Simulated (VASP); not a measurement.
# B2O3: pressure against volume scale, fitted and tested on a withheld row

System: B2O3, 6 B and 9 O in the cell, space group P3_121. From the study “A VASP study of B2O3 (PBEsol + D3(BJ)): structure first, properties next”.

Method: PBEsol with D3(BJ); plane waves and PAW (B, O) (VASP 6.6.1). Settings shared by all rows: PAW datasets (B, O), PAW release PBE 64, 6×6×3 k-mesh, ENCUT 520 eV, ISMEAR 0, SIGMA 0.05 eV. Semilocal functionals usually underestimate gaps. No search among competing phases was made, and a listed structure need not be the one stable at ambient conditions. All values are for a static lattice at zero temperature.

The table, with one value held back:

```
volume scale  pressure (GPa)
        0.94           15.56
        0.96               ?
        0.98            4.70
           1            0.00
        1.02           -4.28
        1.04           -8.17
        1.06          -11.70
```

**Question.** Fit the rows given and predict the pressure at volume scale = 0.96.

**Law.** The bulk modulus is B = −dP/d ln V, and it changes with volume, so the pressure is fitted as a parabola in u = ln(V/1). In symbols, P = c0 + c1 u + c2 u², with pressure in GPa.

**Fit.** Least squares on 6 rows gives c0 = -5.3429e-4, c1 = -225.199 and c2 = 422.845.

```
volume scale          u  computed      fit  computed − fit
        0.94  -0.061875     15.56   15.553           0.007
        0.98  -0.020203      4.70    4.722          -0.022
           1          0      0.00   -0.001           0.001
        1.02   0.019803     -4.28   -4.294           0.014
        1.04   0.039221     -8.17   -8.183           0.013
        1.06   0.058269    -11.70  -11.687          -0.013
```

At V = 1, where u = 0, the slope gives B = −dP/d ln V = 225 GPa. The fit crosses zero pressure at u = -2.4e-6, V = 1.

Shape and fractional positions are held, so this modulus can lie above that of a cell free to relax.

**Prediction.** At volume scale = 0.96, u = -0.040822, so the law predicts 9.897 GPa. The computed value is 9.87 GPa, 0.027 below the prediction (0.3 % of it). The row lies between fitted rows, so this is an interpolation. The miss is 2 times the rms residual of the fit, 0.013.

Wall times in the study that this comes from, which may hold more runs than are used here (VASP, SCF, PBEsol+D3(BJ), B2O3, 15 atoms, k-mesh 6×6×3, cutoff 520 eV): 7 runs, 10 to 13 s each, on 8 MPI ranks of Intel Xeon 6975P-C (Granite Rapids), shared host.

[Lines on the potential files, build, host, timing and source positions are cut from VASP's logs without a mark.]

[Logs are printed without paths, hosts, clocks, repeated set-up lines and the standing remarks that a program may print on its own settings, such as how far it seeks lower states.]

[Hosts, paths, dates, database ids (printed as entryN), source tags and the programs' standing remarks are cut or masked in the printed files.]

[A measured line is paired with the nearest computed mode of its activity, which favours agreement.]

[In band tables of VASP the shares of atoms and orbitals are scaled to a sum of 1 inside the atoms' spheres.]
